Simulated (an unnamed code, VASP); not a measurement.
# AlGa8N9 (Al0.1Ga0.9N, wurtzite) in two plane-wave programs

Wanted: the spread between two codes on one cell, functional and k mesh. The cell is invented: As first built, before any earlier steps moved the atoms or strained the cell (in the runner's words): 3x3x2 conventional cells of the GaN type (72 atoms: 36 N, 4 Al, 32 Ga); Ga/Al share their sites, one random draw; start lattice by linear mixing of the end members' cells; atoms moved at random by 0.02 A. It may not be a known or stable phase. Of the first pair: The structure shown is the start of the unnamed-code relaxation below; VASP solves that cell, so the two are compared at the walk's first step.

Program: the unnamed code. Level of theory: plane waves, with VASP 6.6.1 beside it; PBE. Results are calculated unless marked as measured.

## 1. Starting point

The cell holds 72 atoms: 36 N, 4 Al and 32 Ga. Cell: a = 9.520 Å, b = 9.520 Å, c = 10.295 Å, α = 90.0°, β = 90.0°, γ = 120.0°. It derives from GaN (GaN type, space group 186), repeated 3×3×2. As first built, before any earlier steps moved the atoms or strained the cell (in the runner's words): 3x3x2 conventional cells of the GaN type (72 atoms: 36 N, 4 Al, 32 Ga); Ga/Al share their sites, one random draw; start lattice by linear mixing of the end members' cells; atoms moved at random by 0.02 A.

As a file:

```xyz
72
Lattice="9.5199 0.0000 0.0000 -4.7599 8.2445 0.0000 0.0000 0.0000 10.2950" Properties=species:S:1:pos:R:3 pbc="T T T"
N    -0.0504    1.8214    1.9294
N     1.5889    0.8855    4.4945
N    -0.0196    1.8159    7.0990
N     1.5705    0.9154    9.6693
N    -1.5983    4.5780    1.9325
N     0.0013    3.6397    4.5056
N    -1.5595    4.5493    7.0950
N     0.0023    3.6514    9.6916
N    -3.1580    7.3044    1.9318
N    -1.5752    6.4086    4.5178
N    -3.1746    7.3418    7.1065
N    -1.6002    6.4164    9.6423
N     3.1758    1.8083    1.9187
N     4.7560    0.9340    4.5269
N     3.1469    1.8162    7.0908
N     4.7201    0.9068    9.6496
N     1.6118    4.5941    1.9237
N     3.1659    3.6592    4.5345
N     1.5781    4.5742    7.0848
N     3.1708    3.6603    9.6293
N    -0.0002    7.3195    1.9537
N     1.5997    6.4119    4.5174
N    -0.0068    7.3495    7.0777
N     1.5983    6.3866    9.6585
N     6.3128    1.7914    1.9242
N     7.9153    0.9193    4.5489
N     6.3299    1.8196    7.0819
N     7.9431    0.9125    9.6474
N     4.7739    4.5907    1.9096
N     6.3451    3.6649    4.4830
N     4.7651    4.5631    7.0973
N     6.3504    3.6660    9.6397
N     3.1710    7.2884    1.9077
N     4.7672    6.3698    4.5209
N     3.1384    7.3435    7.0609
N     4.7755    6.4150    9.6208
Al    4.7849    0.9449    2.5724
Al    3.1679    1.8289    5.1280
Al    3.1953    3.6534    7.7202
Al    6.3307    3.6517    7.6957
Ga    0.0252    1.8290    0.0194
Ga    1.5869    0.9022    2.5673
Ga   -0.0112    1.8323    5.1400
Ga    1.5806    0.8885    7.7051
Ga   -1.5536    4.5669   10.2739
Ga    0.0068    3.6924    2.5447
Ga   -1.5908    4.5676    5.1123
Ga    0.0147    3.6638    7.7227
Ga   -3.1884    7.3375   10.2842
Ga   -1.5895    6.3902    2.5495
Ga   -3.1466    7.3183    5.1534
Ga   -1.5873    6.4036    7.7111
Ga    3.1859    1.8261   10.2920
Ga    4.7604    0.9396    7.7348
Ga    1.5942    4.5690   10.2674
Ga    3.1923    3.6836    2.5710
Ga    1.5975    4.5959    5.1641
Ga    0.0185    7.3193    0.0303
Ga    1.5617    6.4296    2.5836
Ga    0.0175    7.3660    5.1772
Ga    1.5637    6.3786    7.7376
Ga    6.3263    1.8318    0.0168
Ga    7.9004    0.8738    2.5789
Ga    6.3474    1.8272    5.1482
Ga    7.9161    0.8858    7.7180
Ga    4.7405    4.5474    0.0101
Ga    6.3453    3.6723    2.5540
Ga    4.7468    4.5603    5.1298
Ga    3.1772    7.3128    0.0071
Ga    4.7668    6.4529    2.5459
Ga    3.1910    7.3266    5.1472
Ga    4.7309    6.4032    7.7361
```

## 2. The unnamed code: relaxation, PBE

The unnamed code runs on its default PAW (the set named soft_2) files.

The two programs are compared at the cell with which this relaxation starts, whose forces are those of its first step.

input.yaml reads:

```yaml
crystal:
  lattice:
    - [9.5199, 0.0, 0.0]
    - [-4.75995, 8.24448, 0.0]
    - [0.0, 0.0, 10.295]
  atoms:
    - { symbol: "N", position: [0.10517, 0.22092, 0.18741] }
    - { symbol: "N", position: [0.2206, 0.1074, 0.43657] }
    - { symbol: "N", position: [0.10807, 0.22026, 0.68956] }
    - { symbol: "N", position: [0.22049, 0.11103, 0.93922] }
    - { symbol: "N", position: [0.10975, 0.55528, 0.18771] }
    - { symbol: "N", position: [0.22087, 0.44147, 0.43765] }
    - { symbol: "N", position: [0.11209, 0.5518, 0.68917] }
    - { symbol: "N", position: [0.22169, 0.44289, 0.94139] }
    - { symbol: "N", position: [0.11126, 0.88598, 0.18764] }
    - { symbol: "N", position: [0.2232, 0.77732, 0.43883] }
    - { symbol: "N", position: [0.11178, 0.89051, 0.69029] }
    - { symbol: "N", position: [0.22105, 0.77827, 0.9366] }
    - { symbol: "N", position: [0.44327, 0.21934, 0.18637] }
    - { symbol: "N", position: [0.55623, 0.11329, 0.43972] }
    - { symbol: "N", position: [0.4407, 0.22029, 0.68876] }
    - { symbol: "N", position: [0.55081, 0.10999, 0.93731] }
    - { symbol: "N", position: [0.44792, 0.55723, 0.18686] }
    - { symbol: "N", position: [0.55448, 0.44384, 0.44046] }
    - { symbol: "N", position: [0.44318, 0.55482, 0.68818] }
    - { symbol: "N", position: [0.55506, 0.44397, 0.93534] }
    - { symbol: "N", position: [0.44388, 0.88781, 0.18977] }
    - { symbol: "N", position: [0.5569, 0.77772, 0.4388] }
    - { symbol: "N", position: [0.44501, 0.89144, 0.68749] }
    - { symbol: "N", position: [0.55522, 0.77465, 0.93817] }
    - { symbol: "N", position: [0.77176, 0.21728, 0.18691] }
    - { symbol: "N", position: [0.8872, 0.11151, 0.44186] }
    - { symbol: "N", position: [0.77527, 0.22071, 0.6879] }
    - { symbol: "N", position: [0.88971, 0.11068, 0.9371] }
    - { symbol: "N", position: [0.77988, 0.55682, 0.18549] }
    - { symbol: "N", position: [0.88877, 0.44453, 0.43545] }
    - { symbol: "N", position: [0.77728, 0.55347, 0.68939] }
    - { symbol: "N", position: [0.8894, 0.44466, 0.93635] }
    - { symbol: "N", position: [0.77511, 0.88404, 0.1853] }
    - { symbol: "N", position: [0.88707, 0.77261, 0.43914] }
    - { symbol: "N", position: [0.77503, 0.89072, 0.68586] }
    - { symbol: "N", position: [0.89068, 0.7781, 0.93451] }
    - { symbol: Al, position: [0.55993, 0.11461, 0.24987] }
    - { symbol: Al, position: [0.44368, 0.22183, 0.49811] }
    - { symbol: Al, position: [0.55721, 0.44313, 0.7499] }
    - { symbol: Al, position: [0.88646, 0.44293, 0.74752] }
    - { symbol: Ga, position: [0.11357, 0.22185, 0.00188] }
    - { symbol: Ga, position: [0.22141, 0.10943, 0.24937] }
    - { symbol: Ga, position: [0.10994, 0.22224, 0.49927] }
    - { symbol: Ga, position: [0.21992, 0.10777, 0.74843] }
    - { symbol: Ga, position: [0.11377, 0.55393, 0.99795] }
    - { symbol: Ga, position: [0.22464, 0.44786, 0.24718] }
    - { symbol: Ga, position: [0.10991, 0.55402, 0.49658] }
    - { symbol: Ga, position: [0.22374, 0.44439, 0.75014] }
    - { symbol: Ga, position: [0.11008, 0.88999, 0.99895] }
    - { symbol: Ga, position: [0.22058, 0.77509, 0.24764] }
    - { symbol: Ga, position: [0.1133, 0.88766, 0.50057] }
    - { symbol: Ga, position: [0.22162, 0.77671, 0.74901] }
    - { symbol: Ga, position: [0.4454, 0.22149, 0.99971] }
    - { symbol: Ga, position: [0.55703, 0.11397, 0.75132] }
    - { symbol: Ga, position: [0.44456, 0.55419, 0.99732] }
    - { symbol: Ga, position: [0.55872, 0.44679, 0.24973] }
    - { symbol: Ga, position: [0.44653, 0.55745, 0.50161] }
    - { symbol: Ga, position: [0.44583, 0.88778, 0.00294] }
    - { symbol: Ga, position: [0.55398, 0.77987, 0.25096] }
    - { symbol: Ga, position: [0.44856, 0.89345, 0.50288] }
    - { symbol: Ga, position: [0.5511, 0.77368, 0.75159] }
    - { symbol: Ga, position: [0.77563, 0.22219, 0.00163] }
    - { symbol: Ga, position: [0.88288, 0.10599, 0.2505] }
    - { symbol: Ga, position: [0.77757, 0.22163, 0.50007] }
    - { symbol: Ga, position: [0.88525, 0.10744, 0.74968] }
    - { symbol: Ga, position: [0.77374, 0.55157, 0.00098] }
    - { symbol: Ga, position: [0.88925, 0.44543, 0.24808] }
    - { symbol: Ga, position: [0.77518, 0.55313, 0.49828] }
    - { symbol: Ga, position: [0.77724, 0.88699, 0.00069] }
    - { symbol: Ga, position: [0.89206, 0.78269, 0.24729] }
    - { symbol: Ga, position: [0.77953, 0.88867, 0.49997] }
    - { symbol: Ga, position: [0.88528, 0.77666, 0.75144] }
kpoints:
  mp_grid: { grid: [2, 2, 2] }
hamiltonian:
  xc: pbe
scf:
  occupations: { method: fixed }
output:
  forces: true
  stress: true
relax:
  f_tol: 0.02
  max_steps: 45
  cell: { stress_tol: 0.1 }
```

The run is started by

```sh
dft run input.yaml --threads 8 --pin off --max-ram 15360MiB --backend cpu --events-out ev --progress --plain --runs-dir out
```

Numbers of over 12 decimals in the logs are rounded to 6 here.

What it wrote:

```text
The last accepted step is kept in <dir> (removed where the run ends without a failure and the disk answers)
Engine: dft, x86_64-unknown-linux-gnu
Pseudopotentials: kind: paw
Pseudopotential: N, paw, valence charge 5, recommended cutoff 420 eV (normal), N.paw
Pseudopotential: Al, paw, valence charge 3, recommended cutoff 420 eV (normal), Al.paw
Pseudopotential: Ga, paw, valence charge 13, recommended cutoff 420 eV (normal), Ga.paw
Functional definition: PBE
  parameter kappa = 0.804
  parameter beta = 0.066725
  exchange = pbe_x(kappa = kappa, mu = beta*pi^2/3)
  correlation = pbe_c(beta = beta)
Crystal: 72 atoms, lattice volume = 808.020 Å³
Basis set: ecut = 420 eV, 15863 PW (Γ), exchange–correlation on 128×128×144 points (8 copies of the dense FFT grid, shifted against one another)
Bands: 376, of which v1, the nominal top of the filled ones, is band 304 counted from 1 (303 counted from 0)
Symmetry: 1 space group operations
Space group: P1 (ITA 1), of the structure as read, at distance tolerance 9.3e-5 Å
k-points: 8
Non-local potential: N, projectors of the file, l = 0: 2, l = 1: 2, l = 2: 1
Non-local potential: Al, projectors of the file, l = 0: 2, l = 1: 2, l = 2: 1
Non-local potential: Ga, projectors of the file, l = 0: 2, l = 1: 2, l = 2: 3, l = 3: 1
PAW form: soft (Blöchl's): semilocal exchange-correlation on the pseudo side does not see the compensation charge
PAW one-centre angular grid: N, 110 points (default); XC on 64 Gauss nodes
PAW one-centre angular grid: Al, 110 points (default); XC on 64 Gauss nodes
PAW one-centre angular grid: Ga, 590 points (default); XC on 64 Gauss nodes
Initial density: superposition of atomic densities (neutral atoms: chi_scale 0, normalization atom), corrected by the library's trained network
Initial wavefunctions: pseudopotential atomic-orbital guess
Functional: x = pbe(κ = 0.804, μ = 0.219515), c = pbe(β = 0.066725)
SCF iter   1: F=—  HF=-137068.658381 eV  |F-HF|=—  |Δ(HF+E_count)|=         —  Δρ=1.03e-3  dr2=1.22e-2  ethr=1.77e-3  ⟨swp⟩=5.0  Hψ=8675  notcnv=0  defer=556
preconditioner: auto → Resta (q_TF=auto, 2.602 Å⁻¹)  ε∞=4.8  [insulator: Δε(μ)=2.157 eV  Ē_g=16.499 eV  n_scr=236 (ndim 8)  ℏωp=32.2 eV  f_vac=0.003  ε∞_Penn≈4.8]
SCF iter   2: F=—  HF=-137068.664354 eV  |F-HF|=—  |Δ(HF+E_count)|=   5.97e-3  Δρ=5.60e-4  dr2=2.46e-3  ethr=2.00e-6  ⟨swp⟩=2.0  Hψ=5696  notcnv=0  defer=560
SCF iter   3: F=—  HF=-137068.666099 eV  |F-HF|=—  |Δ(HF+E_count)|=   1.75e-3  Δρ=2.43e-4  dr2=6.29e-4  ethr=4.05e-7  ⟨swp⟩=2.0  Hψ=4647  notcnv=0  defer=560
SCF iter   4: F=—  HF=-137068.666385 eV  |F-HF|=—  |Δ(HF+E_count)|=   2.85e-4  Δρ=7.24e-5  dr2=5.34e-5  ethr=1.03e-7  ⟨swp⟩=2.0  Hψ=4894  notcnv=0  defer=548
SCF iter   5: F=—  HF=-137068.666611 eV  |F-HF|=—  |Δ(HF+E_count)|=   2.26e-4  Δρ=3.88e-5  dr2=9.93e-6  ethr=8.78e-9  ⟨swp⟩=2.0  Hψ=4894  notcnv=0  defer=544
SCF iter   6: F=—  HF=-137068.666616 eV  |F-HF|=—  |Δ(HF+E_count)|=   4.73e-6  Δρ=1.16e-5  dr2=9.68e-7  ethr=1.63e-9  ⟨swp⟩=2.0  Hψ=4895  notcnv=0  defer=544
SCF iter   7: F=—  HF=-137068.666616 eV  |F-HF|=—  |Δ(HF+E_count)|=   6.90e-7  Δρ=4.12e-6  dr2=1.17e-7  ethr=1.59e-10  ⟨swp⟩=2.0  Hψ=4902  notcnv=0  defer=544
SCF iter   8: F=-137068.666616 eV  HF=-137068.666616 eV  |F-HF|=2.77e-8  |Δ(HF+E_count)|=   7.23e-8  Δρ=2.19e-6  dr2=3.97e-8  ethr=1.64e-11  ⟨swp⟩=3.1  Hψ=7907  notcnv=0
SCF 1 converged in 8 iterations: F = -137068.666616 eV  dr2 = 3.97e-8
  greatest PAW one-centre occupation: 0.995 electrons in one spin orbital (limit 2), on the Ga atom at site 53 (counted from 0), in its partial waves of l = 2
relax step   1: F+E_penalty+E_count = -137068.66661638 eV  Δ(F+E_penalty+E_count) = +0.000e0 eV  max|allowed force component| = 1.306e0 eV/Å  Δτ_max = 0.0000 Å  P = +7.085 GPa  Ω = 808.020 Å³  (8 SCF iters, dr2 threshold 1.00e-7 eV, accepted)
Crystal: 72 atoms, lattice volume = 825.592 Å³
Basis set: ecut = 420 eV, 16181 PW (Γ), exchange–correlation on 128×128×144 points (8 copies of the dense FFT grid, shifted against one another)
Initial density: handed on by an earlier stage of this run
Initial wavefunctions: those handed on with the density
iter 1 solved again at ethr=5.02e-5 eV; its pass at ethr=3.10e-3 eV (dr2=3.05e-1 eV) is discarded
SCF iter   1: F=—  HF=-137069.864102 eV  |F-HF|=—  |Δ(HF+E_count)|=         —  Δρ=6.86e-3  dr2=3.10e-1  ethr=5.02e-5  ⟨swp⟩=2.0  Hψ=9898  notcnv=0  defer=560
preconditioner: auto → Resta (q_TF=auto, 2.593 Å⁻¹)  ε∞=4.8  [insulator: Δε(μ)=1.996 eV  Ē_g=16.343 eV  n_scr=236 (ndim 8)  ℏωp=31.9 eV  f_vac=0.008  ε∞_Penn≈4.8]
SCF iter   2: F=—  HF=-137069.789507 eV  |F-HF|=—  |Δ(HF+E_count)|=   7.46e-2  Δρ=2.75e-3  dr2=3.81e-2  ethr=5.02e-5  ⟨swp⟩=2.0  Hψ=4896  notcnv=0  defer=560
SCF iter   3: F=—  HF=-137069.784273 eV  |F-HF|=—  |Δ(HF+E_count)|=   5.23e-3  Δρ=1.01e-3  dr2=6.41e-3  ethr=6.26e-6  ⟨swp⟩=2.0  Hψ=3252  notcnv=0  defer=560
[...]
atom  31  N     -0.00021397     0.00055632    -0.00037227
  atom  32  N     -0.00010492    -0.00038451    -0.00088610
  atom  33  N      0.00001787    -0.00005098     0.00019875
  atom  34  N     -0.00027540     0.00031432     0.00010596
  atom  35  N      0.00005849    -0.00012304     0.00040933
  atom  36  N      0.00029454     0.00029560    -0.00011536
  atom  37  Al     0.00044601     0.00053812     0.00046995
  atom  38  Al     0.00037483     0.00013504     0.00096804
  atom  39  Al    -0.00070424    -0.00052213     0.00040245
  atom  40  Al     0.00076835     0.00023632    -0.00040347
  atom  41  Ga     0.00075867    -0.00030126    -0.00044765
  atom  42  Ga     0.00105491     0.00052337    -0.00004563
  atom  43  Ga    -0.00001261     0.00049562    -0.00049337
  atom  44  Ga    -0.00042547    -0.00086095    -0.00011745
  atom  45  Ga     0.00048580    -0.00009347     0.00024436
  atom  46  Ga     0.00023011     0.00031901    -0.00008882
  atom  47  Ga    -0.00039230     0.00001498    -0.00052572
  atom  48  Ga     0.00001873     0.00026512    -0.00047738
  atom  49  Ga    -0.00012244     0.00046271    -0.00033740
  atom  50  Ga     0.00032469    -0.00039672    -0.00036971
  atom  51  Ga     0.00025749    -0.00031010    -0.00083451
  atom  52  Ga     0.00017205     0.00057071     0.00028555
  atom  53  Ga     0.00048985     0.00006109     0.00013829
  atom  54  Ga     0.00079863     0.00025954     0.00052586
[...]
atom  65  Ga     0.00005242    -0.00027420    -0.00037648
  atom  66  Ga    -0.00051029    -0.00085773     0.00029218
  atom  67  Ga    -0.00014226    -0.00008638     0.00010569
  atom  68  Ga    -0.00006970     0.00016039     0.00032023
  atom  69  Ga    -0.00009902     0.00034014    -0.00053050
  atom  70  Ga     0.00003714    -0.00018359    -0.00008951
  atom  71  Ga     0.00064863    -0.00004695    -0.00056777
  atom  72  Ga    -0.00056276     0.00024316     0.00022795
  max |Σ_I F_I| component: 7.86e-5 eV/Å
--- Stress (GPa, compression-positive) ---
        0.006251       0.000242       0.000195
        0.000241       0.005581      -0.000257
        0.000195      -0.000251       0.014314
  P = ⅓ Tr σ = 0.0087 GPa (0.087 kbar)
--- Relaxed structure (5 steps of the walk, 5 accepted, 2 SCFs on fresh bases) ---
  F+E_penalty+E_count = -137070.17823075 eV   max|allowed force component| = 1.433e-3 eV/Å   (the final SCF, on the basis selected at the relaxed cell)
  cell:  # Å, volume = 837.3308 Å³
    - [9.624015, 0.000192792, 3.103653285910796e-5]
    - [-4.811840, 8.333862, -4.7262894722079516e-5]
    - [3.356349392162905e-5, -3.963997101958528e-5, 10.439734]
  atoms:
    - { symbol: N, position: [0.110749, 0.221186, 0.188758] }
    - { symbol: N, position: [0.227749, 0.113384, 0.440131] }
    - { symbol: N, position: [0.110511, 0.221449, 0.688074] }
    - { symbol: N, position: [0.222489, 0.110797, 0.937608] }
    - { symbol: N, position: [0.110047, 0.554561, 0.187520] }
    - { symbol: N, position: [0.221902, 0.444203, 0.438732] }
    - { symbol: N, position: [0.104830, 0.552003, 0.690224] }
    - { symbol: N, position: [0.221737, 0.443674, 0.938143] }
    - { symbol: N, position: [0.110621, 0.888492, 0.188608] }
    - { symbol: N, position: [0.221416, 0.776563, 0.438298] }
    - { symbol: N, position: [0.110602, 0.888310, 0.688234] }
    - { symbol: N, position: [0.222185, 0.777348, 0.938594] }
    - { symbol: N, position: [0.447033, 0.219015, 0.188949] }
    - { symbol: N, position: [0.552307, 0.113693, 0.434778] }
    - { symbol: N, position: [0.447030, 0.227099, 0.683310] }
    - { symbol: N, position: [0.554809, 0.110526, 0.936923] }
    - { symbol: N, position: [0.444408, 0.554349, 0.187850] }
    - { symbol: N, position: [0.552551, 0.438253, 0.439862] }
    - { symbol: N, position: [0.446804, 0.551977, 0.690077] }
    - { symbol: N, position: [0.554476, 0.442764, 0.931858] }
    - { symbol: N, position: [0.447002, 0.894308, 0.190533] }
    - { symbol: N, position: [0.554633, 0.776541, 0.438485] }
    - { symbol: N, position: [0.444219, 0.888761, 0.687456] }
    - { symbol: N, position: [0.554683, 0.777186, 0.938631] }
[...]
- { symbol: N, position: [0.776591, 0.554210, 0.186677] }
    - { symbol: N, position: [0.888249, 0.444023, 0.437991] }
    - { symbol: N, position: [0.774342, 0.548921, 0.691745] }
    - { symbol: N, position: [0.888103, 0.443194, 0.932824] }
    - { symbol: N, position: [0.777264, 0.888062, 0.188360] }
    - { symbol: N, position: [0.887912, 0.776074, 0.438899] }
    - { symbol: N, position: [0.777334, 0.888298, 0.688427] }
    - { symbol: N, position: [0.888385, 0.777009, 0.938144] }
    - { symbol: Al, position: [0.554900, 0.111047, 0.250201] }
    - { symbol: Al, position: [0.444706, 0.221603, 0.499078] }
    - { symbol: Al, position: [0.555287, 0.442475, 0.747828] }
    - { symbol: Al, position: [0.887388, 0.443503, 0.749080] }
    - { symbol: Ga, position: [0.110809, 0.221392, -0.00031583] }
    - { symbol: Ga, position: [0.223437, 0.110881, 0.250612] }
    - { symbol: Ga, position: [0.111345, 0.221400, 0.499594] }
    - { symbol: Ga, position: [0.223906, 0.111919, 0.748446] }
    - { symbol: Ga, position: [0.109544, 0.554239, 0.998561] }
    - { symbol: Ga, position: [0.221840, 0.443978, 0.249738] }
    - { symbol: Ga, position: [0.110022, 0.554614, 0.500820] }
    - { symbol: Ga, position: [0.221785, 0.443888, 0.749513] }
    - { symbol: Ga, position: [0.110766, 0.888524, 0.999673] }
    - { symbol: Ga, position: [0.222306, 0.777472, 0.249549] }
    - { symbol: Ga, position: [0.111326, 0.888945, 0.499614] }
    - { symbol: Ga, position: [0.221323, 0.776516, 0.749711] }
    - { symbol: Ga, position: [0.444695, 0.222200, 0.999555] }
    - { symbol: Ga, position: [0.555455, 0.112573, 0.748303] }
    - { symbol: Ga, position: [0.444508, 0.553984, 0.998544] }
    - { symbol: Ga, position: [0.555030, 0.442411, 0.250526] }
    - { symbol: Ga, position: [0.444275, 0.553801, 0.500693] }
    - { symbol: Ga, position: [0.444364, 0.889121, 0.000785975] }
    - { symbol: Ga, position: [0.554815, 0.777444, 0.249586] }
    - { symbol: Ga, position: [0.444354, 0.889917, 0.498475] }
    - { symbol: Ga, position: [0.554753, 0.776406, 0.749736] }
    - { symbol: Ga, position: [0.776795, 0.222059, -0.000386219] }
    - { symbol: Ga, position: [0.887384, 0.110590, 0.249558] }
    - { symbol: Ga, position: [0.775729, 0.221585, 0.499488] }
    - { symbol: Ga, position: [0.888134, 0.111432, 0.749635] }
    - { symbol: Ga, position: [0.776296, 0.553506, -0.00267358] }
    - { symbol: Ga, position: [0.887313, 0.442981, 0.249441] }
    - { symbol: Ga, position: [0.776054, 0.553357, 0.501614] }
    - { symbol: Ga, position: [0.777242, 0.888150, -0.000272464] }
    - { symbol: Ga, position: [0.887936, 0.776286, 0.249656] }
    - { symbol: Ga, position: [0.777136, 0.888104, 0.499855] }
    - { symbol: Ga, position: [0.887556, 0.775373, 0.749561] }
```

The job ended after 2.6 min (8 threads of AMD EPYC 7B13 (Zen 3), shared host; peak memory 10 GiB).

In the SCF lines HF is the Harris–Foulkes energy and dr2 the Hartree energy of the density residual, in eV; the loop may stop once dr2 is under the threshold and the program's other checks hold. Hψ counts applications of the Hamiltonian.

[end of part 1 of 2]

[Lines on the potential files, build, host, timing and source positions are cut from VASP's logs without a mark.]

[Logs are printed without paths, hosts, clocks, repeated set-up lines and the standing remarks that a program may print on its own settings, such as how far it seeks lower states.]

[Hosts, paths, dates, database ids (printed as entryN), source tags and the programs' standing remarks are cut or masked in the printed files.]

[VASP runs that did not converge can be left out without a line of their own.]
